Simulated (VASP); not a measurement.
Input of a VASP 6.6.1 run:

File INCAR:

```
SYSTEM = Pd3F
  PREC = Accurate
  ENCUT = 520
  EDIFF = 1E-6
  ISMEAR = 0
  SIGMA = 0.1
  LREAL = .FALSE.
  LASPH = .TRUE.
  NELM = 100
  ALGO = Fast
  ISIF = 2
  LWAVE = .FALSE.
  LCHARG = .FALSE.
  LDIPOL = .TRUE.
  IDIPOL = 3
  DIPOL = 0.5 0.5 0.355
  GGA = PE
  NBANDS = 26
```

KPOINTS

```
regular mesh
0
G
  10 10 1
  0 0 0
```

The input POSCAR:

```
Pd3F
1.0
    2.7875943971      0.0000000000      0.0000000000
    0.0000000000      2.7875943971      0.0000000000
    0.0000000000      0.0000000000     19.3873314266
Pd F
3 1
Direct
    0.5000000000      0.5000000000      0.2063202981
    0.0000000000      0.0000000000      0.3065748038
    0.5000000000      0.5000000000      0.4068291429
    0.6666666667      0.6666666667      0.4986887656
```

Potentials or basis: VASP PAW PBE potentials, release 64 (Pd, F).

Command:

```bash
$ cat potpaw_PBE.64/Pd/POTCAR potpaw_PBE.64/F/POTCAR > POTCAR
$ mpirun -np 1 vasp_std > vasp.out
```

Task: Estimate the largest force.

Result: 0.199 eV/Å.

Task: What does it give for the band gap on the k mesh?

Result: None (metal or under the smearing width).

Forces on the atoms (eV/Å):
```
Pd   0.011  0.011  0.041
Pd   0.093  0.093 -0.149
Pd  -0.132 -0.132  0.013
F    0.028  0.028  0.095
```

Caveat: an odd number of electrons without spin polarisation forces a metal; a magnetic or distorted state may lie lower.

The PBE single point behind this (4 atoms in its input) took 1.8 min (wall time) on one MPI rank of Intel Xeon 6975P-C (Granite Rapids). The host was shared with other jobs, which can slow a run.
